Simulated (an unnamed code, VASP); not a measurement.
# NaBrO3 in two plane-wave programs, part 3 of 3

One calculation is typed for both programs; each brings its own data sets and cutoff. How far apart do they land?  The cell is taken from a series of runs on this material, whose earlier steps may have relaxed or scaled it; both programs get it as it stands.

VASP 6.6.1 and the unnamed code.

So far: The structure; the unnamed code: dielectric response, r2SCAN; VASP: dielectric response, r2SCAN.

**3. VASP: dielectric response, r2SCAN (continued)**

Level of this step: r2SCAN; plane waves and PAW (Na_pv, Br, O) (VASP).

Numbers of over 12 decimals in the logs are rounded to 6 here.

OUTCAR, selected parts (step 3):

```text
ion  position               nearest neighbor table
   1  0.078  0.078  0.078-
   2  0.422  0.922  0.578-
   3  0.578  0.422  0.922-
   4  0.922  0.578  0.422-
   5  0.407  0.407  0.407-   9 1.65  13 1.65  17 1.65
   6  0.093  0.593  0.907-  10 1.65  16 1.65  19 1.65
   7  0.907  0.093  0.593-  11 1.65  14 1.65  20 1.65
   8  0.593  0.907  0.093-  12 1.65  15 1.65  18 1.65
   9  0.288  0.596  0.508-   5 1.65
  10  0.212  0.404  0.008-   6 1.65
  11  0.788  0.904  0.492-   7 1.65
  12  0.712  0.096  0.992-   8 1.65
  13  0.508  0.288  0.596-   5 1.65
  14  0.008  0.212  0.404-   7 1.65
  15  0.492  0.788  0.904-   8 1.65
  16  0.992  0.712  0.096-   6 1.65
  17  0.596  0.508  0.288-   5 1.65
  18  0.404  0.008  0.212-   8 1.65
  19  0.904  0.492  0.788-   6 1.65
  20  0.096  0.992  0.712-   7 1.65

  LATTYP: Found a simple cubic cell.
 ALAT       =     6.7071700000

 Subroutine GETGRP returns: Found 12 space group operations
 (whereof  3 operations were pure point group operations)

The static configuration has the point symmetry C_3 .
 The point group associated with its full space group is T   .

 Found      4 irreducible k-points:

   k-points           NKPTS =      4   k-points in BZ     NKDIM =      4   number of bands    NBANDS=     84

   dimension x,y,z NGX =    54 NGY =   54 NGZ =   54
   dimension x,y,z NGXF=   108 NGYF=  108 NGZF=  108

   ENCUT  =  580.0 eV  42.63 Ry    6.53 a.u.  13.17 13.17 13.17*2*pi/ulx,y,z

   NELECT =     128.0000    total number of electrons

 k-points in reciprocal lattice and weights: Automatic mesh
   0.00000000  0.00000000  0.00000000       0.037
   0.33333333  0.00000000  0.00000000       0.222
   0.33333333  0.33333333  0.00000000       0.444
   0.33333333  0.33333333  0.33333333       0.296

 average (electrostatic) potential at core
       1 -51.1245       2 -51.1245       3 -51.1216       4 -51.1216       5 -73.7747
       6 -73.7747       7 -73.7788       8 -73.7788       9 -77.6801      10 -77.6801
      11 -77.6748      12 -77.6748      13 -77.6846      14 -77.6703      15 -77.6703
      16 -77.6846      17 -77.6708      18 -77.6842      19 -77.6708      20 -77.6842

            Ionic dipole moment: p[ion]=(     0.00000     0.00000     0.00000 ) |e| Angst

 Total electronic dipole moment: p[elc]=(     0.00000    -0.00000     0.02638 ) |e| Angst

 MACROSCOPIC STATIC DIELECTRIC TENSOR (including local field effects)
 ------------------------------------------------------
           2.582350    -0.000000     0.000000
           0.000000     2.582350     0.000000
           0.000000    -0.000000     2.582350
 ------------------------------------------------------

 PIEZOELECTRIC TENSOR (including local field effects) (C/m^2)
          XX          YY          ZZ          XY          YZ          ZX
  --------------------------------------------------------------------------------
  x     0.00000     0.00000     0.00000     0.00000     0.23235     0.00000
  y     0.00000    -0.00000    -0.00000     0.00000     0.00000     0.23235
  z    -0.00000     0.00000    -0.00000     0.23235     0.00000     0.00000

 BORN EFFECTIVE CHARGES (including local field effects) (in |e|, cummulative output)
 ---------------------------------------------------------------------------------
 ion    1
    1     1.15573    -0.09186     0.13483
    2     0.13483     1.15573    -0.09186
    3    -0.09186     0.13483     1.15573
 ion    2
    1     1.15573    -0.09186    -0.13483
    2     0.13483     1.15573     0.09186
    3     0.09186    -0.13483     1.15573
 ion    3
    1     1.15573     0.09186    -0.13483
    2    -0.13483     1.15573    -0.09186
    3     0.09186     0.13483     1.15573
 ion    4
    1     1.15573     0.09186     0.13483
    2    -0.13483     1.15573     0.09186
    3    -0.09186    -0.13483     1.15573
 ion    5
    1     2.53879    -0.42490    -0.15709
    2    -0.15709     2.53879    -0.42490
    3    -0.42490    -0.15709     2.53879
 ion    6
    1     2.53879    -0.42490     0.15709
    2    -0.15709     2.53879     0.42490
    3     0.42490     0.15709     2.53879
 ion    7
    1     2.53879     0.42490     0.15709
    2     0.15709     2.53879    -0.42490
    3     0.42490    -0.15709     2.53879
 ion    8
    1     2.53879     0.42490    -0.15709
    2     0.15709     2.53879     0.42490
    3    -0.42490     0.15709     2.53879
 ion    9
    1    -1.21735     0.71350     0.48315
    2     0.21869    -1.39599    -0.42967
    3     0.19375    -0.32214    -1.08117
 ion   10
    1    -1.21735     0.71350    -0.48315
    2     0.21869    -1.39599     0.42967
    3    -0.19375     0.32214    -1.08117
 ion   11
    1    -1.21735    -0.71350    -0.48315
    2    -0.21869    -1.39599    -0.42967
    3    -0.19375    -0.32214    -1.08117
 ion   12
    1    -1.21735    -0.71350     0.48315
    2    -0.21869    -1.39599     0.42967
    3     0.19375     0.32214    -1.08117
 ion   13
    1    -1.08117     0.19375    -0.32214
    2     0.48315    -1.21735     0.71350
    3    -0.42967     0.21869    -1.39599
 ion   14
    1    -1.08117    -0.19375     0.32214
[...]
2     0.32214    -1.08117     0.19375
    3    -0.71350     0.48315    -1.21735

  Total        4.1478343      4.1478343      4.1478343      0.0000000      0.0000000      0.0000000
  in kB       22.0249049     22.0249049     22.0249049      0.0000000      0.0000000      0.0000000
  external PRESSURE =      22.0249049 kB  Pullay stress =       0.0000000 kB

  energy-cutoff  :      580.00
  volume of cell :      301.73
      direct lattice vectors                 reciprocal lattice vectors
     6.707170000  0.000000000  0.000000000     0.149094178  0.000000000  0.000000000
     0.000000000  6.707170000  0.000000000     0.000000000  0.149094178  0.000000000
     0.000000000  0.000000000  6.707170000     0.000000000  0.000000000  0.149094178

 POSITION                                       TOTAL-FORCE (eV/Angst)
 -----------------------------------------------------------------------------------
      0.51981      0.51981      0.51981        -0.003942     -0.003942     -0.003942
      2.83378      6.18736      3.87339         0.003942      0.003942     -0.003942
      3.87339      2.83378      6.18736        -0.003942      0.003942      0.003942
      6.18736      3.87339      2.83378         0.003942     -0.003942      0.003942
      2.72781      2.72781      2.72781        -0.697031     -0.697031     -0.697031
      0.62578      3.97936      6.08139         0.697031      0.697031     -0.697031
      6.08139      0.62578      3.97936        -0.697031      0.697031      0.697031
      3.97936      6.08139      0.62578         0.697031     -0.697031      0.697031
      1.93301      4.00016      3.41060        -0.408551      0.713174      0.357693
      1.42058      2.70701      0.05701         0.408551     -0.713174      0.357693
      5.28659      6.06060      3.29657        -0.408551     -0.713174     -0.357693
      4.77416      0.64657      6.65016         0.408551      0.713174     -0.357693
      3.41060      1.93301      4.00016         0.357693     -0.408551      0.713174
      0.05701      1.42058      2.70701         0.357693      0.408551     -0.713174
      3.29657      5.28659      6.06060        -0.357693     -0.408551     -0.713174
      6.65016      4.77416      0.64657        -0.357693      0.408551      0.713174
      4.00016      3.41060      1.93301         0.713174      0.357693     -0.408551
      2.70701      0.05701      1.42058        -0.713174      0.357693      0.408551
      6.06060      3.29657      5.28659        -0.713174     -0.357693     -0.408551
      0.64657      6.65016      4.77416         0.713174     -0.357693      0.408551
 -----------------------------------------------------------------------------------
    total drift:                               -0.000001     -0.000001      0.000000
```

Energies printed during the response cycles are not total energies of the cell. The PAW data sets were made with PBE, which is usual practice but a small mismatch for other functionals.

**4. Differences**

Known differences besides the PAW data sets themselves: VASP keeps PBE cores, the unnamed code makes them for the functional; fixed occupations in the unnamed code, narrow Gaussian smearing in VASP; VASP's response is taken on the typed mesh, the unnamed code refines its own for the field response alone; the data sets differ in valence electrons: 136 a cell in the unnamed code, 128 in VASP; the data sets hold 136 valence electrons in the unnamed code (default PAW (the set named soft_2) files) and 128 in VASP; the cutoff is 500 eV in the unnamed code and 580 eV in VASP. Total energies have different zeros and are not compared.

The two programs side by side:

| quantity | unnamed code | VASP | difference |
| --- | --- | --- | --- |
| ε∞ xx | 2.59 | 2.58 | +0.41 % |
| ε∞ yy | 2.59 | 2.58 | +0.41 % |
| ε∞ zz | 2.59 | 2.58 | +0.41 % |

**5. Results**

- difference in ε∞ xx (dielectric response, r2SCAN): 0.41 %

The difference in ε∞ xx is 0.41 % (dielectric response, r2SCAN), within the 5 % picked in this series as the mark of a large difference. Differences of this kind measure data sets and numerical settings, not the functional's error against experiment.

[Lines on the potential files, build, host, timing and source positions are cut from VASP's logs without a mark.]

[Logs are printed without paths, hosts, clocks, repeated set-up lines and the standing remarks that a program may print on its own settings, such as how far it seeks lower states.]

[Hosts, paths, dates, database ids (printed as entryN), source tags and the programs' standing remarks are cut or masked in the printed files.]
